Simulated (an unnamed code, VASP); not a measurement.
# SiO2 (SiO2 (001) slab) in two plane-wave programs, part 2 of 2

Wanted: the spread between two codes on one cell, functional and k mesh.  The cell is taken from a series of runs on this material, whose earlier steps may have relaxed or scaled it; both programs get it as it stands.

VASP 6.6.1 and the unnamed code.

So far: The structure; VASP: single point, PBEsol.

## Step 3: unnamed code: single point, PBEsol

Level of this step: the unnamed code beside VASP: Kohn-Sham DFT, plane waves, PBEsol (unnamed code).

The unnamed code runs on its default PAW (the set named soft_2) files.

The same cell, functional, mesh and smearing now go to the unnamed code.

File input.yaml:

```yaml
crystal:
  lattice:
    - [9.833116, 0.0, 0.0]
    - [4.916558, 8.515728, 0.0]
    - [0.0, 0.0, 23.0]
  atoms:
    - { symbol: Si, position: [0.16897362, 0.28777094, 0.31854307] }
    - { symbol: Si, position: [0.02069448, 0.22968267, 0.46109859] }
    - { symbol: Si, position: [0.28206655, -0.00959995, 0.38155122] }
    - { symbol: Si, position: [0.25095457, 0.26906707, 0.53926578] }
    - { symbol: Si, position: [-0.04304757, 0.21112772, 0.68164187] }
    - { symbol: Si, position: [0.27272998, 0.00855861, 0.61879814] }
    - { symbol: O, position: [0.29987133, 0.13121797, 0.35234911] }
    - { symbol: O, position: [0.15852116, 0.06412551, 0.43582534] }
    - { symbol: O, position: [0.03205222, 0.30551601, 0.28214809] }
    - { symbol: O, position: [0.45126676, 0.35909103, 0.40857466] }
    - { symbol: O, position: [0.38290823, 0.20423318, 0.4882393] }
    - { symbol: O, position: [0.20733537, 0.42292867, 0.3353646] }
    - { symbol: O, position: [0.3109595, 0.13978012, 0.59191018] }
    - { symbol: O, position: [0.13069736, 0.07604884, 0.66501393] }
    - { symbol: O, position: [0.08801919, 0.2941642, 0.51216572] }
    - { symbol: O, position: [0.43209442, 0.36768736, 0.64784928] }
    - { symbol: O, position: [0.33866338, 0.19397863, 0.71841471] }
    - { symbol: O, position: [0.22349302, 0.43461172, 0.56444143] }
    - { symbol: Si, position: [0.16900799, 0.78771743, 0.31863096] }
    - { symbol: Si, position: [0.02058623, 0.72972245, 0.46108121] }
    - { symbol: Si, position: [0.28194973, 0.49031225, 0.38158601] }
    - { symbol: Si, position: [0.25085107, 0.7692682, 0.53919753] }
    - { symbol: Si, position: [-0.04229564, 0.7110399, 0.68172362] }
    - { symbol: Si, position: [0.27330277, 0.50840271, 0.61870403] }
    - { symbol: O, position: [0.29984757, 0.63115782, 0.35244823] }
    - { symbol: O, position: [0.15832237, 0.56409228, 0.43583594] }
    - { symbol: O, position: [0.03203706, 0.80554736, 0.28224452] }
    - { symbol: O, position: [0.45154394, 0.85926125, 0.4084534] }
    - { symbol: O, position: [0.38261501, 0.70495827, 0.48811492] }
    - { symbol: O, position: [0.20757904, 0.92279076, 0.33536725] }
    - { symbol: O, position: [0.31143531, 0.63966841, 0.59175133] }
    - { symbol: O, position: [0.13117542, 0.5758533, 0.66486584] }
    - { symbol: O, position: [0.08796053, 0.79412547, 0.51215871] }
    - { symbol: O, position: [0.43137372, 0.86776361, 0.6479884] }
    - { symbol: O, position: [0.33821416, 0.6930196, 0.71811172] }
    - { symbol: O, position: [0.22291883, 0.93486355, 0.56450961] }
    - { symbol: Si, position: [0.66912041, 0.28794987, 0.31861503] }
    - { symbol: Si, position: [0.52063226, 0.22945204, 0.46110653] }
    - { symbol: Si, position: [0.78217414, -0.00956783, 0.38153704] }
    - { symbol: Si, position: [0.75088082, 0.2691712, 0.53917936] }
    - { symbol: Si, position: [0.4578222, 0.21139058, 0.68188615] }
    - { symbol: Si, position: [0.77318943, 0.00849454, 0.61876389] }
    - { symbol: O, position: [0.79994718, 0.13139621, 0.35244455] }
    - { symbol: O, position: [0.65851832, 0.06400001, 0.43579019] }
    - { symbol: O, position: [0.53208902, 0.30577584, 0.28227057] }
    - { symbol: O, position: [0.95155952, 0.35925367, 0.40853891] }
    - { symbol: O, position: [0.88273809, 0.20468593, 0.48812992] }
    - { symbol: O, position: [0.7074566, 0.42311752, 0.3354409] }
    - { symbol: O, position: [0.81143113, 0.13967713, 0.59178306] }
    - { symbol: O, position: [0.63110922, 0.07593989, 0.66494218] }
    - { symbol: O, position: [0.58802652, 0.29396, 0.51214176] }
    - { symbol: O, position: [0.93144732, 0.3676076, 0.64782628] }
    - { symbol: O, position: [0.83764947, 0.19340673, 0.71796833] }
    - { symbol: O, position: [0.72295663, 0.4348537, 0.56438894] }
    - { symbol: Si, position: [0.66960113, 0.78761047, 0.31845061] }
    - { symbol: Si, position: [0.52062041, 0.72988657, 0.46108016] }
    - { symbol: Si, position: [0.78214958, 0.49053352, 0.38161397] }
    - { symbol: Si, position: [0.75079904, 0.76935394, 0.5392022] }
    - { symbol: Si, position: [0.4572285, 0.71105033, 0.68172195] }
    - { symbol: Si, position: [0.77283812, 0.50855275, 0.61865807] }
    - { symbol: O, position: [0.80018476, 0.63126369, 0.35245797] }
    - { symbol: O, position: [0.65856932, 0.56430465, 0.43587805] }
    - { symbol: O, position: [0.53294532, 0.80510723, 0.28195362] }
    - { symbol: O, position: [0.95160749, 0.8592924, 0.40850893] }
    - { symbol: O, position: [0.88253704, 0.70487898, 0.48810888] }
    - { symbol: O, position: [0.70771204, 0.92292545, 0.33530699] }
    - { symbol: O, position: [0.81117422, 0.63966381, 0.59172058] }
    - { symbol: O, position: [0.63079688, 0.57609303, 0.6648562] }
    - { symbol: O, position: [0.58777978, 0.79452817, 0.51215591] }
    - { symbol: O, position: [0.93193619, 0.86761212, 0.64788755] }
    - { symbol: O, position: [0.83854119, 0.69324206, 0.71810475] }
    - { symbol: O, position: [0.72328957, 0.93480308, 0.56449318] }
basis:
  ecutwfc: 420
  xc_grid: 2
hamiltonian:
  xc: pbesol
kpoints:
  mp_grid: { grid: [1, 1, 1] }
scf:
  occupations: { method: fermi_dirac, width: 0.01 }
  max_iter: 80
output:
  forces: true
  eigenvalues: true
  write_potential: true
  volumetric_format: npy
```

Started as:

```bash
$ dft run input.yaml --threads 4 --pin off --max-ram 15073MiB --backend cpu --events-out ev --progress --plain --runs-dir out
```

Numbers of over 12 decimals in the logs are rounded to 6 here.

Log:

```text
Engine: dft, aarch64-unknown-linux-gnu
Pseudopotentials: kind: paw
Pseudopotential: Si, paw, valence charge 4, recommended cutoff 420 eV (normal), Si.paw
Pseudopotential: O, paw, valence charge 6, recommended cutoff 420 eV (normal), O.paw
Functional definition: PBEsol
  exchange = pbesol_x
  correlation = pbesol_c
Crystal: 72 atoms, lattice volume = 1925.931 Å³
Basis set: ecut = 420 eV, 37709 PW (Γ), exchange–correlation on 144×144×320 points (8 copies of the dense FFT grid, shifted against one another)
Bands: 264, of which v1, the nominal top of the filled ones, is band 192 counted from 1 (191 counted from 0)
Symmetry: 1 space group operations
Space group: P1 (ITA 1), of the structure as read, at distance tolerance 1.2e-4 Å
k-points: 1
Non-local potential: Si, projectors of the file, l = 0: 2, l = 1: 2, l = 2: 2
Non-local potential: O, projectors of the file, l = 0: 2, l = 1: 2, l = 2: 1
PAW form: soft (Blöchl's): semilocal exchange-correlation on the pseudo side does not see the compensation charge
PAW frozen core: Si, regenerated for the run's functional, and the local potential with it (the file was generated under x = pbe(κ = 0.804, μ = 0.219515), c = pbe(β = 0.066725))
PAW frozen core: O, regenerated for the run's functional, and the local potential with it (the file was generated under x = pbe(κ = 0.804, μ = 0.219515), c = pbe(β = 0.066725))
PAW one-centre angular grid: Si, 110 points (default); XC on 64 Gauss nodes
PAW one-centre angular grid: O, 110 points (default); XC on 64 Gauss nodes
Initial density: superposition of atomic densities (neutral atoms: chi_scale 0, normalization atom), corrected by the library's trained network
Initial wavefunctions: pseudopotential atomic-orbital guess
Functional: x = pbesol(κ = 0.804, μ = 0.123457), c = pbesol(β = 0.046)
SCF iter   1: F=—  HF=-41893.836727 eV  |F-HF|=—  |Δ(HF+E_count)|=         —  Δρ=8.29e-3  dr2=1.22e0  ethr=1.77e-3  ⟨swp⟩=7.0  Hψ=1316  notcnv=0  defer=50
preconditioner: auto → Resta (q_TF=auto, 2.085 Å⁻¹)  ε∞=2.1  [insulator: Δε(μ)=3.950 eV  Ē_g=15.496 eV  σ=0.010 eV  W_gap=1.00  n_scr=308 (ndim 8)  ℏωp=16.6 eV  f_vac=0.508  D(μ)=0.00/eV (n_scr^D=0)  ε∞_Penn≈2.1  vacuum switching on, ρ_ref=1.7e-2 e/Å³]
SCF iter   2: F=—  HF=-41893.495116 eV  |F-HF|=—  |Δ(HF+E_count)|=   3.42e-1  Δρ=2.29e-3  dr2=6.20e-2  ethr=3.18e-4  ⟨swp⟩=3.0  Hψ=459  notcnv=0  defer=63
SCF iter   3: F=—  HF=-41893.487258 eV  |F-HF|=—  |Δ(HF+E_count)|=   7.86e-3  Δρ=8.34e-4  dr2=1.51e-2  ethr=1.61e-5  ⟨swp⟩=3.0  Hψ=362  notcnv=0  defer=63
SCF iter   4: F=—  HF=-41893.490655 eV  |F-HF|=—  |Δ(HF+E_count)|=   3.40e-3  Δρ=8.79e-4  dr2=1.32e-2  ethr=3.94e-6  ⟨swp⟩=3.0  Hψ=371  notcnv=0  defer=63
SCF iter   5: F=—  HF=-41893.488869 eV  |F-HF|=—  |Δ(HF+E_count)|=   1.79e-3  Δρ=1.18e-4  dr2=1.66e-4  ethr=3.43e-6  ⟨swp⟩=2.0  Hψ=362  notcnv=0  defer=63
SCF iter   6: F=—  HF=-41893.488957 eV  |F-HF|=—  |Δ(HF+E_count)|=   8.87e-5  Δρ=3.92e-5  dr2=2.48e-5  ethr=4.33e-8  ⟨swp⟩=2.0  Hψ=380  notcnv=0  defer=63
SCF iter   7: F=—  HF=-41893.488961 eV  |F-HF|=—  |Δ(HF+E_count)|=   3.56e-6  Δρ=1.56e-5  dr2=3.05e-6  ethr=6.45e-9  ⟨swp⟩=2.0  Hψ=396  notcnv=0  defer=63
SCF iter   8: F=—  HF=-41893.488963 eV  |F-HF|=—  |Δ(HF+E_count)|=   1.76e-6  Δρ=3.46e-6  dr2=1.66e-7  ethr=7.94e-10  ⟨swp⟩=2.0  Hψ=390  notcnv=0  defer=63
SCF iter   9: F=-41893.488963 eV  HF=-41893.488963 eV  |F-HF|=1.50e-8  |Δ(HF+E_count)|=   1.28e-7  Δρ=1.54e-6  dr2=3.93e-8  ethr=2.60e-11  ⟨swp⟩=23.0  Hψ=2810  notcnv=0
SCF 1 converged in 9 iterations: F = -41893.488963 eV  dr2 = 3.93e-8
  greatest PAW one-centre occupation: 0.876 electrons in one spin orbital (limit 2), on the O atom at site 16 (counted from 0), in its partial waves of l = 0
WARN: The output density's exchange-correlation potential varies sharply where the density is thin. Do not read a vacuum level from v_tot or v_xc, or from such a field of the output density. On a cell that repeats whose density bears no net charge and no dipole along the vacuum's axis use v_es (v_loc + v_h of the components); under efield.dipole_correction with no amplitude use v_es + v_field, which holds any externa [...]
SCF converged after 9 iterations
Free energy (F): -41893.488963 eV
Harris-Foulkes:  -41893.488963 eV  (|F-HF|=1.50e-8)
Internal energy: -41893.488963 eV  (E = F + TS)
E sigma→0 (E₀):  -41893.488963 eV
Fermi energy:    -0.775389 eV
--- Per-component energies (eV) ---
  E_band       = -4019.344137
  E_kinetic    = 9559.237540
  E_local      = -198439.523530  (includes V_loc(G=0)·N_el)
  E_nonlocal   = 2910.141976
  E_hartree    = 94698.864152
  E_xc         = -4821.624363
  E_vxc        = -5626.204454  (∫ρ·V_xc dr)
  E_paw        = -19327.949119  (= ΣΔE_a)
  E_vpaw       = -1820.840756  (= ΣTr[D̂ρ^β])
  E_aug_tail   = 0.122030  (compensation charges beyond the density's cutoff)
  E_ewald      = 73524.791075
  E_core_change = 2.451275  (= ΣΔE_core)
  E_smearing   = -0.000000  (= −TS)
  E_closure    = -0.000000  (closes the sum)
  Σ components = -41893.488963   (vs F -41893.488963, Δ=0.00e0)
--- Forces (eV/Å), atoms counted from 1 ---
  atom   1  Si    -0.00028231     0.00074544    -0.00663642
  atom   2  Si     0.00190360     0.00017515    -0.00545634
  atom   3  Si    -0.00403738     0.00213375    -0.00911944
  atom   4  Si     0.00224682    -0.00011398     0.00469295
  atom   5  Si     0.00151273    -0.00012720     0.00507526
  atom   6  Si    -0.00288835    -0.00054529     0.00596359
  atom   7  O     -0.00149581    -0.00219448     0.00252345
  atom   8  O     -0.00171965     0.00139547     0.00522501
  atom   9  O     -0.00065451    -0.00079829     0.00293228
  atom  10  O      0.00238440    -0.00329733     0.00412579
  atom  11  O     -0.00120846    -0.00055304    -0.00192135
  atom  12  O      0.00429186     0.00053172     0.00229683
  atom  13  O      0.00142922     0.00122552    -0.00391897
  atom  14  O      0.00371324    -0.00009010    -0.00156661
  atom  15  O     -0.00016472     0.00200560     0.00194770
  atom  16  O     -0.00153227     0.00116005    -0.00091515
  atom  17  O     -0.00097913     0.00001710    -0.00298971
  atom  18  O     -0.00118048    -0.00028364    -0.00424854
  atom  19  Si     0.00065318     0.00087169    -0.00717159
  atom  20  Si     0.00132060    -0.00048604    -0.00627040
  atom  21  Si    -0.00200210     0.00271674    -0.00919423
  atom  22  Si     0.00155645     0.00060539     0.00417121
  atom  23  Si     0.00034212     0.00007351     0.00572336
  atom  24  Si    -0.00301859    -0.00082769     0.00630871
[...]
atom  65  O     -0.00053359    -0.00160582    -0.00077053
  atom  66  O      0.00329141     0.00027276     0.00088750
  atom  67  O      0.00118705     0.00328836    -0.00286085
  atom  68  O      0.00345564    -0.00051821    -0.00064671
  atom  69  O     -0.00016882     0.00089703     0.00119241
  atom  70  O     -0.00212345     0.00145357    -0.00144034
  atom  71  O     -0.00117854     0.00152871    -0.00232418
  atom  72  O     -0.00131192    -0.00098916    -0.00368539
  max |Σ_I F_I| component: 9.44e-5 eV/Å
--- Band table (eV) ---
  k-point 0: bands = [... 188 lower, -2.6949, -2.6942, -2.6543, -2.6541, 1.0963, 1.5465, 2.4538, 2.4666, ... 68 higher]
```

Elapsed: 20 s, on 4 threads of Arm Neoverse V1, shared host; peak memory 1.9 GiB.

## Step 4: Differences

Known differences besides the PAW data sets themselves: the cutoff is 420 eV in the unnamed code and 520 eV in VASP (PREC = Accurate, projectors in real space); the unnamed code makes its cores anew for this functional, VASP keeps those of its PBE data sets; VASP leaves aspherical gradient terms in its spheres out (LASPH is not set), the unnamed code keeps them. Total energies have different zeros and are not compared.

The two programs side by side:

| quantity | unnamed code | VASP | difference |
| --- | --- | --- | --- |
| gap on the k mesh (eV) | 3.750 | 3.730 | +0.021 |

Forces on 10 of the 72 atoms, picked by the larger force of the two programs (eV/Å; atoms numbered as in POSCAR):

```
atom        unnamed x, y, z           VASP x, y, z
 Si5    0.002, 0.000, 0.005  0.152, -0.002, -0.054
Si23   0.000, -0.001, 0.005  0.151, -0.003, -0.055
 O27  -0.001, -0.001, 0.003  -0.227, 0.022, -0.139
 O35  -0.001, 0.000, -0.003  -0.225, -0.023, 0.142
 O39  -0.001, -0.001, 0.002  -0.227, 0.023, -0.139
 O47   0.000, 0.002, -0.003  -0.226, -0.024, 0.141
 O51  -0.001, -0.002, 0.001  -0.227, 0.021, -0.141
 O59   0.000, 0.000, -0.001  -0.227, -0.025, 0.139
 O63   -0.001, 0.000, 0.003  -0.227, 0.022, -0.139
 O71  -0.001, 0.002, -0.002  -0.228, -0.023, 0.141
```

The forces differ by 62 meV/Å r.m.s., which is 100.5 % of the r.m.s. force of 0.06 eV/Å (both taken over all components).

## Step 5: Further runs

The difference is large enough to ask for its cause, so further runs change the set-up of one program at a time, as the table lists.

```csv
run,r.m.s. force difference (meV/Å)
as above,62
VASP with the data sets Si_GW and O_GW and a cutoff of 670 eV,59
VASP with the data sets Si and O_h and a cutoff of 1230 eV,34
```

## Step 6: Results

| Item | Value |
| --- | --- |
| r.m.s. force difference (single point, PBEsol) | 62 meV/Å |

**Reading.** The r.m.s. force difference is 62 meV/Å (single point, PBEsol), beyond the 12 meV/Å picked in this series as the mark of a large difference. For single point, PBEsol: VASP with the data sets Si and O_h and a cutoff of 1230 eV cuts the r.m.s. force difference from 62 to 34 meV/Å; whether that points to the cause isn't shown. Differences of this kind measure data sets and numerical settings, not the functional's error against experiment.

[Lines on the potential files, build, host, timing and source positions are cut from VASP's logs without a mark.]

[Logs are printed without paths, hosts, clocks, repeated set-up lines and the standing remarks that a program may print on its own settings, such as how far it seeks lower states.]

[Hosts, paths, dates, database ids (printed as entryN), source tags and the programs' standing remarks are cut or masked in the printed files.]
